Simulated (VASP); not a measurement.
# ZnAg (P4/mmm) in VASP: further runs

ZnAg is run at these levels: r2SCAN; tasks: single point.

All numbers are computed with VASP 6.6.1; they aren't measurements. Logs are shortened: lines on timing, memory, paths and dates and some standing lists are left out, and cuts for length are marked.

## 1. The cell of the first run

Symmetry: P4/mmm, No. 123, tetragonal system. Conventional cell: a = 3.156 Å, b = 3.156 Å, c = 3.061 Å, α = 90.00°, β = 90.00°, γ = 90.00°. Zn (site symmetry 4/mmm) has 8 Ag at 2.71 Å and 6 Zn at 3.06 to 3.16 Å within 3.6 Å. Within 3.6 Å of Ag (site symmetry 4/mmm) lie 8 Zn at 2.71 Å and 6 Ag at 3.06 to 3.16 Å.

## 2. Single point, r2SCAN (strain +0.000 along x and y, -0.030 along z)

Contents of POSCAR:

```
ZnAg
1.0
    3.1560000000      0.0000000000      0.0000000000
    0.0000000000      3.1560000000      0.0000000000
    0.0000000000      0.0000000000      3.0613200000
Zn Ag
1 1
Direct
    0.5000000000      0.5000000000      0.5000000000
    0.0000000000      0.0000000000      0.0000000000
```

Contents of INCAR.step1:

```
PREC = Accurate
ENCUT = 520
ISMEAR = 0
SIGMA = 0.15
LREAL = False
LASPH = True
NELM = 100
NBANDS = 18
GGA = PE
ALGO = Normal
EDIFF = 1E-4
LWAVE = True
LCHARG = False
```

Contents of INCAR.step2:

```
PREC = Accurate
ENCUT = 520
EDIFF = 1E-6
ISMEAR = 0
SIGMA = 0.15
LREAL = False
LASPH = True
NELM = 100
ALGO = Normal
ISIF = 2
LWAVE = False
LCHARG = False
METAGGA = R2SCAN
LMIXTAU = True
NBANDS = 18
ISTART = 1
```

Contents of KPOINTS:

```
regular mesh
0
Gamma
  16 16 16
```

Potentials or basis: VASP PAW PBE potentials, release 64 (Zn, Ag).

Launch:

```console
$ cat potpaw_PBE.64/Zn/POTCAR potpaw_PBE.64/Ag/POTCAR > POTCAR
$ cp INCAR.step1 INCAR
$ mpirun -np 1 vasp_std > vasp.out
$ cp INCAR.step2 INCAR
$ mpirun -np 1 vasp_std > vasp.out
```

OUTCAR:

```text
PREC = Accurate
   ENCUT = 520
   EDIFF = 1E-6
   ISMEAR = 0
   LREAL = False
   LASPH = True
   NELM = 100
   ISIF = 2
   METAGGA = R2SCAN
   ISTART = 1

 ion  position               nearest neighbor table
   1  0.500  0.500  0.500-   2 2.71   2 2.71   2 2.71   2 2.71   2 2.71   2 2.71   2 2.71   2 2.71

   2  0.000  0.000  0.000-   1 2.71   1 2.71   1 2.71   1 2.71   1 2.71   1 2.71   1 2.71   1 2.71

  LATTYP: Found a simple tetragonal cell.
 ALAT       =     3.1560000000
 C/A-ratio  =     0.9700000000

  Lattice vectors:

 A1 = (   3.1560000000,   0.0000000000,   0.0000000000)
 A2 = (   0.0000000000,   3.1560000000,   0.0000000000)
 A3 = (   0.0000000000,   0.0000000000,   3.0613200000)

Analysis of symmetry for initial positions (statically):
=====================================================================
 Subroutine PRICEL returns:
 Original cell was already a primitive cell.

 Routine SETGRP: Setting up the symmetry group for a
 simple tetragonal supercell.

 Subroutine GETGRP returns: Found 16 space group operations
 (whereof 16 operations were pure point group operations)
 out of a pool of 16 trial point group operations.

The static configuration has the point symmetry D_4h.

Analysis of symmetry for dynamics (positions and initial velocities):
=====================================================================
 Subroutine PRICEL returns:
 Original cell was already a primitive cell.

 Routine SETGRP: Setting up the symmetry group for a
 simple tetragonal supercell.

 Subroutine GETGRP returns: Found 16 space group operations
 (whereof 16 operations were pure point group operations)
 out of a pool of 16 trial point group operations.

The dynamic configuration has the point symmetry D_4h.

 Subroutine INISYM returns: Found 16 space group operations
 (whereof 16 operations are pure point group operations),
 and found     1 'primitive' translations

----------------------------------------------------------------------------------------

                                     Primitive cell

  volume of cell :      30.4918

  direct lattice vectors                    reciprocal lattice vectors
     3.156000000  0.000000000  0.000000000     0.316856781  0.000000000  0.000000000
     0.000000000  3.156000000  0.000000000     0.000000000  0.316856781  0.000000000
     0.000000000  0.000000000  3.061320000     0.000000000  0.000000000  0.326656475

  length of vectors
     3.156000000  3.156000000  3.061320000     0.316856781  0.316856781  0.326656475

  position of ions in fractional coordinates (direct lattice)
     0.500000000  0.500000000  0.500000000
     0.000000000  0.000000000  0.000000000

  ion indices of the primitive-cell ions
   primitive index   ion index
                 1           1
                 2           2

----------------------------------------------------------------------------------------

 KPOINTS: regular mesh

Automatic generation of k-mesh.
 Grid dimensions read from file:
 generate k-points for:   16   16   16

 Generating k-lattice:

  Cartesian coordinates                     Fractional coordinates (reciprocal lattice)
     0.019803549  0.000000000  0.000000000     0.062500000  0.000000000  0.000000000
     0.000000000  0.019803549  0.000000000     0.000000000  0.062500000  0.000000000
     0.000000000  0.000000000  0.020416030     0.000000000  0.000000000  0.062500000

  Length of vectors
     0.019803549  0.019803549  0.020416030

  Shift w.r.t. Gamma in fractional coordinates (k-lattice)
     0.000000000  0.000000000  0.000000000

 Subroutine IBZKPT returns following result:
 ===========================================

 Found    405 irreducible k-points:

 Following reciprocal coordinates:
            Coordinates               Weight
  0.000000  0.000000  0.000000      1.000000
  0.062500  0.000000  0.000000      4.000000
  0.125000  0.000000  0.000000      4.000000
  0.187500  0.000000  0.000000      4.000000
  0.250000  0.000000  0.000000      4.000000
  0.312500  0.000000  0.000000      4.000000
[... 16 lines left out ...]
  0.437500  0.125000  0.000000      8.000000
  0.500000  0.125000  0.000000      4.000000
 [... further k-points ...]
   k-points           NKPTS =    405   k-points in BZ     NKDIM =    405   number of bands    NBANDS=     18
   number of dos      NEDOS =    301   number of ions     NIONS =      2
   total plane-waves  NPLWV =  13824
   dimension x,y,z NGX =    24 NGY =   24 NGZ =   24
   dimension x,y,z NGXF=    48 NGYF=   48 NGZF=   48
   ions per type =               1   1
   NGX,Y,Z   is equivalent  to a cutoff of  12.64, 12.64, 13.03 a.u.
   NGXF,Y,Z  is equivalent  to a cutoff of  25.28, 25.28, 26.07 a.u.
 SYSTEM =  unknown system
   PREC   = accura    normal or accurate (medium, high low for compatibility)
   ISTART =      1    job   : 0-new  1-cont  2-samecut
   ICHARG =      0    charge: 1-file 2-atom 10-const
   ISPIN  =      1    spin polarized calculation?
   LNONCOLLINEAR =      F non collinear calculations
   LSORBIT =      F    spin-orbit coupling
   LASPH  =      T    aspherical Exc in radial PAW
   ENCUT  =  520.0 eV  38.22 Ry    6.18 a.u.   5.87  5.87  5.69*2*pi/ulx,y,z
   NELM   =    100;   NELMIN=  2; NELMDL=  0     # of ELM steps
   EDIFF  = 0.1E-05   stopping-criterion for ELM
   LREAL  =      F    real-space projection
   EDIFFG = 0.1E-04   stopping-criterion for IOM
   NSW    =      0    number of steps for IOM
   IBRION =     -1    ionic relax: 0-MD 1-quasi-New 2-CG
   NFREE  =      0    steps in history (QN), initial steepest desc. (CG)
   ISIF   =      2    stress and relaxation
   ISYM   =      2    0-nonsym 1-usesym 2-fastsym
   POTIM  = 0.5000    time-step for ionic-motion
   TEBEG  =    0.0;   TEEND  =   0.0 temperature during run
   PSTRESS=    0.0 pullay stress
   NELECT =      23.0000    total number of electrons
   NUPDOWN=      -1.0000    fix difference up-down
   EMIN   =  10.00;   EMAX   =-10.00  energy-range for DOS
   EFERMI =   0.00;   METHOD = LEGACY
   ISMEAR =     0;   SIGMA  =   0.15  broadening in eV -4-tet -1-fermi 0-gaus
   EFERMI_NEDOS =   21; number of points for ismear=-14 and -15
   IALGO  =     38    algorithm
   IMIX   =      4    mixing-type and parameters
     AMIX     =   0.40;   BMIX     =  1.00
     AMIX_MAG =   1.60;   BMIX_MAG =  1.00
  volume/ion in A,a.u.               =      15.25       102.88
  Fermi-wavevector in a.u.,A,eV,Ry     =   1.490241  2.816147 30.216071  2.220819
  Thomas-Fermi vector in A             =   2.603048
   LORBIT       =      0    0 simple, 1 ext, 2 COOP (PROOUT), +10 PAW based schemes
   METAGGA = R2SCAN    functional components
   LHFCALC =     F    Hartree Fock is set to
   AEXX    =    0.0000 exact exchange contribution
   IVDW    =     0    specifies the selected vdW correction
   LEPSILON=     F    determine dielectric tensor
   LRPA    =     F    only Hartree local field effects (RPA)
 non-spin polarized calculation
 Gauss-broadening in eV      SIGMA  =   0.15
  energy-cutoff  :      520.00
  volume of cell :       30.49
 maximum number of plane-waves:       840
 NGX is ok and might be reduce to    24
   NGX = 11   NGY = 11   NGZ = 11

 number of electron      22.9999998 magnetization

 Free energy of the ion-electron system (eV)
  ---------------------------------------------------
  ext. energy  EPLUGINS =         0.00000000
  ---------------------------------------------------
  free energy    TOTEN  =       -30.31885522 eV

  energy without entropy =      -30.31298933  energy(sigma->0) =      -30.31592228

 E-fermi :   6.6156     XC(G=0): -13.2715

 val. band max:        6.6106184769   @ k =   0.5000   0.3750   0.3125
 cond. band min:       6.6170560742   @ k =   0.0625   0.0000   0.3125
 fundamental gap:      0.0064375973
 Fermi energy:         6.6155887443

 k-point     1 :       0.0000    0.0000    0.0000
  band No.  band energies     occupation
      1      -3.4561      2.00000
      2      -1.8185      2.00000
      3      -1.8146      2.00000
      4      -1.1726      2.00000
      5      -1.1201      2.00000
      6      -1.1201      2.00000
[... 10 lines left out ...]
     17      18.7715      0.00000
     18      26.6761      0.00000

 k-point     2 :       0.0625    0.0000    0.0000
  band No.  band energies     occupation
      1      -3.3886      2.00000
      2      -1.8025      2.00000
      3      -1.7984      2.00000
      4      -1.1729      2.00000
      5      -1.1209      2.00000
      6      -1.1149      2.00000
[... 10 lines left out ...]
     17      18.7873      0.00000
     18      26.3712      0.00000

 k-point     3 :       0.1250    0.0000    0.0000
  band No.  band energies     occupation
      1      -3.1883      2.00000
      2      -1.7630      2.00000
      3      -1.7446      2.00000
      4      -1.1737      2.00000
      5      -1.1229      2.00000
      6      -1.1001      2.00000
[... 10 lines left out ...]
     17      20.0510      0.00000
     18      25.6762      0.00000

 k-point     4 :       0.1875    0.0000    0.0000
  band No.  band energies     occupation
      1      -2.8635      2.00000
      2      -1.7024      2.00000
      3      -1.6606      2.00000
      4      -1.1741      2.00000
      5      -1.1254      2.00000
      6      -1.0777      2.00000
[... 375 lines left out ...]
      4      -1.1806      2.00000
      5      -1.0395      2.00000
      6      -0.7151      2.00000
[... 10 lines left out ...]
     17      21.1431      0.00000
     18      21.7474      0.00000

 k-point    23 :       0.4375    0.1250    0.0000
  band No.  band energies     occupation
      1      -1.5356      2.00000
      2      -1.3752      2.00000
      3      -1.3093      2.00000
      4      -1.1731      2.00000
      5      -1.0487      2.00000
      6      -0.2853      2.00000
[... 10 lines left out ...]
     17      20.5040      0.00000
     18      21.5126      0.00000

 k-point    24 :       0.5000    0.1250    0.0000
  band No.  band energies     occupation
      1      -1.5113      2.00000
      2      -1.3360      2.00000
      3      -1.3227      2.00000
      4      -1.1693      2.00000
      5      -1.0533      2.00000
      6      -0.0337      2.00000
[... 10 lines left out ...]
     17      19.7485      0.00000
     18      21.7487      0.00000

 [... further k-points ...]

------------------------ aborting loop because EDIFF is reached ----------------------------------------

  FORCE on cell =-STRESS in cart. coord.  units (eV):
  Direction    XX          YY          ZZ          XY          YZ          ZX
  --------------------------------------------------------------------------------------
  -------------------------------------------------------------------------------------
  Total        0.3836976      0.3836976      0.4381635      0.0000000      0.0000000      0.0000000
  in kB       20.1612251     20.1612251     23.0231143      0.0000000      0.0000000      0.0000000
  external PRESSURE =      21.1151881 kB  Pullay stress =       0.0000000 kB

 VOLUME and BASIS-vectors are now :
 -----------------------------------------------------------------------------
  energy-cutoff  :      520.00
  volume of cell :       30.49
      direct lattice vectors                 reciprocal lattice vectors
     3.156000000  0.000000000  0.000000000     0.316856781  0.000000000  0.000000000
     0.000000000  3.156000000  0.000000000     0.000000000  0.316856781  0.000000000
     0.000000000  0.000000000  3.061320000     0.000000000  0.000000000  0.326656475

 POSITION                                       TOTAL-FORCE (eV/Angst)
 -----------------------------------------------------------------------------------
      1.57800      1.57800      1.53066         0.000000      0.000000      0.000000
      0.00000      0.00000      0.00000         0.000000      0.000000      0.000000
 -----------------------------------------------------------------------------------
    total drift:                                0.000000      0.000000     -0.000000

  FREE ENERGIE OF THE ION-ELECTRON SYSTEM (eV)
  ---------------------------------------------------
  free  energy   TOTEN  =       -30.3188552181 eV

  energy  without entropy=      -30.3129893336  energy(sigma->0) =      -30.31592228
```

It took 3.5 min on 1 thread of Intel Xeon 6975P-C (Granite Rapids), shared host; peak memory 0.33 GiB.

Results:

- Free energy: -30.3189 eV
- Pressure: 2.1 GPa
- Band gap on the k mesh: zero (an odd number of electrons rules out a gap without spin polarisation)

Levels at points of the mesh, in eV from the Fermi level:
```tsv
k point	band 8	band 9	band 10	band 11	band 12	band 13	band 14	band 15	band 16	band 17
(0.00, 0.00, 0.00)	-5.83	-4.68	-4.64	-4.64	5.42	5.42	6.42	11.05	11.28	12.16
(0.50, 0.00, 0.00)	-5.57	-5.56	-5.43	-4.78	-2.91	10.92	11.24	11.74	11.76	12.74
(0.50, 0.50, 0.00)	-4.83	-4.83	-4.35	-1.92	-1.92	1.50	2.26	12.16	14.51	14.51
(0.00, 0.00, 0.50)	-5.60	-5.60	-5.26	-4.84	-2.57	11.19	11.20	11.20	12.00	12.00
(0.50, 0.00, 0.50)	-4.91	-4.86	-4.26	-1.78	-1.69	1.78	2.61	11.43	13.87	13.87
(0.50, 0.50, 0.50)	-6.68	-4.30	-4.20	2.17	4.28	4.37	4.37	4.75	5.07	5.07
```

Caveat: the cell differs from its parent crystal (strain +0.000 along x and y, -0.030 along z); the PAW data sets were made with another functional, which shifts forces and pressure a little.

## 3. Single point, r2SCAN (strain -0.015 along x and y, +0.000 along z)

Contents of POSCAR:

```
ZnAg
1.0
    3.1086600000      0.0000000000      0.0000000000
    0.0000000000      3.1086600000      0.0000000000
    0.0000000000      0.0000000000      3.1560000000
Zn Ag
1 1
Direct
    0.5000000000      0.5000000000      0.5000000000
    0.0000000000      0.0000000000      0.0000000000
```

Contents of INCAR.step1:

```
SYSTEM = ZnAg
  ALGO = Normal
  EDIFF = 1E-4
  ENCUT = 520
  GGA = PE
  ISMEAR = 0
  LASPH = .True.
  LCHARG = .False.
  LREAL = .False.
  LWAVE = .True.
  NBANDS = 18
  NELM = 60
  PREC = Accurate
  SIGMA = 0.15
```

Contents of INCAR.step2:

```
SYSTEM = ZnAg
  ALGO = Normal
  EDIFF = 1E-7
  ENCUT = 520
  ISIF = 2
  ISMEAR = 0
  ISTART = 1
  LASPH = .True.
  LCHARG = .False.
  LMIXTAU = .True.
  LREAL = .False.
  LWAVE = .False.
  METAGGA = R2SCAN
  NBANDS = 18
  NELM = 60
  PREC = Accurate
  SIGMA = 0.15
```

Contents of KPOINTS:

```
k-points
0
Gamma
  16 16 16
  0 0 0
```

Potentials or basis: VASP PAW PBE potentials, release 64 (Zn, Ag).

Launch:

```console
$ cat potpaw_PBE.64/Zn/POTCAR potpaw_PBE.64/Ag/POTCAR > POTCAR
$ cp INCAR.step1 INCAR
$ mpirun -np 1 vasp_std > vasp.out
$ cp INCAR.step2 INCAR
$ mpirun -np 1 vasp_std > vasp.out
```

It took 3.1 min on 1 thread of Intel Xeon 6975P-C (Granite Rapids), shared host; peak memory 0.33 GiB.

The run converged. Its results:

```yaml
Free_energy: -30.3192 eV
Pressure: 2.1 GPa
Band_gap_on_the_k_mesh: zero (an odd number of electrons rules out a gap without spin polarisation)
```

Levels at points of the mesh, in eV from the Fermi level:
| k point | band 9 | band 10 | band 11 | band 12 | band 13 | band 14 | band 15 | band 16 |
| --- | --- | --- | --- | --- | --- | --- | --- | --- |
| (0.00, 0.00, 0.00) | -4.66 | -4.66 | -4.64 | 5.43 | 5.91 | 5.91 | 11.16 | 11.64 |
| (0.50, 0.00, 0.00) | -5.51 | -5.41 | -4.81 | -2.74 | 11.06 | 11.24 | 11.47 | 11.87 |
| (0.50, 0.50, 0.00) | -4.88 | -4.26 | -1.74 | -1.74 | 1.78 | 2.60 | 11.43 | 13.87 |
| (0.00, 0.00, 0.50) | -5.50 | -5.50 | -4.78 | -2.91 | 11.33 | 11.33 | 11.36 | 12.23 |
| (0.50, 0.00, 0.50) | -4.84 | -4.30 | -1.85 | -1.81 | 1.64 | 2.43 | 11.78 | 14.19 |
| (0.50, 0.50, 0.50) | -4.28 | -4.23 | 2.17 | 4.33 | 4.33 | 4.37 | 4.91 | 4.91 |

Caveat: the cell differs from its parent crystal (strain -0.015 along x and y, +0.000 along z); the PAW data sets were made with another functional, which shifts forces and pressure a little.

## 4. Single point, r2SCAN (strain -0.015 along x and y, +0.030 along z)

Edit POSCAR of step 3 so:

```diff
@@ -4,3 +4,3 @@
     0.0000000000      3.1086600000      0.0000000000
-    0.0000000000      0.0000000000      3.1560000000
+    0.0000000000      0.0000000000      3.2506800000
 Zn Ag
```

Contents of INCAR.step1:

```
PREC = Accurate
ENCUT = 520
ISMEAR = 0
SIGMA = 0.15
LREAL = F
LASPH = T
NELM = 100
NBANDS = 18
GGA = PE
ALGO = Normal
EDIFF = 1E-4
LWAVE = T
LCHARG = F
```

Contents of INCAR.step2:

```
PREC = Accurate
ENCUT = 520
EDIFF = 1E-7
ISMEAR = 0
SIGMA = 0.15
LREAL = F
LASPH = T
NELM = 100
ALGO = Normal
ISIF = 2
LWAVE = F
LCHARG = F
METAGGA = R2SCAN
LMIXTAU = T
NBANDS = 18
ISTART = 1
```

Contents of KPOINTS:

```
regular mesh
0
Gamma
  16 16 16
```

Launch:

```console
$ cat potpaw_PBE.64/Zn/POTCAR potpaw_PBE.64/Ag/POTCAR > POTCAR
$ cp INCAR.step1 INCAR
$ mpirun -np 1 vasp_std > vasp.out
$ cp INCAR.step2 INCAR
$ mpirun -np 1 vasp_std > vasp.out
```

Wall time 4 min (1 thread of Intel Xeon 6975P-C (Granite Rapids), shared host); peak memory 0.34 GiB.

It converged, with:

| Item | Value |
| --- | --- |
| Free energy | -30.3213 eV |
| Pressure | -1.1 GPa |
| Band gap on the k mesh | zero (an odd number of electrons rules out a gap without spin polarisation) |

Stress tensor (GPa, compression positive):
```
-1.09  0.00  0.00
 0.00 -1.09  0.00
 0.00  0.00 -1.27
```

Levels at points of the mesh, in eV from the Fermi level:
| k point | band 10 | band 11 | band 12 | band 13 | band 14 | band 15 |
| --- | --- | --- | --- | --- | --- | --- |
| (0.00, 0.00, 0.00) | -4.63 | -4.57 | 4.75 | 6.14 | 6.14 | 10.24 |
| (0.50, 0.00, 0.00) | -5.24 | -4.76 | -2.63 | 10.39 | 10.85 | 11.13 |
| (0.50, 0.50, 0.00) | -4.17 | -1.53 | -1.53 | 1.79 | 2.70 | 10.79 |
| (0.00, 0.00, 0.50) | -5.35 | -4.69 | -3.10 | 11.16 | 11.16 | 11.37 |
| (0.50, 0.00, 0.50) | -4.29 | -1.85 | -1.73 | 1.39 | 2.21 | 11.79 |
| (0.50, 0.50, 0.50) | -4.14 | 2.04 | 4.24 | 4.24 | 4.38 | 4.68 |

Caveat: the cell differs from its parent crystal (strain -0.015 along x and y, +0.030 along z); the PAW data sets were made with another functional, which shifts forces and pressure a little.

## 5. The runs side by side

| cell | gap on the mesh (eV) | pressure (GPa) |
| --- | --- | --- |
| a = 3.156, b = 3.156, c = 3.061 Å, 2 atoms | none | 2.1 |
| a = 3.109, b = 3.109, c = 3.156 Å, 2 atoms | none | 2.1 |
| a = 3.109, b = 3.109, c = 3.251 Å, 2 atoms | none | -1.1 |

Alike in all rows: task single point; level r2SCAN; potentials or basis VASP PAW PBE potentials, release 64 (Zn, Ag); no spin polarisation; k mesh 16 × 16 × 16; cutoff (eV) 520; smearing gaussian 0.15 eV.

Caveats: the PAW data sets were made with another functional, which shifts forces and pressure a little.

Absolute energies hang on the potentials; compare differences alone.
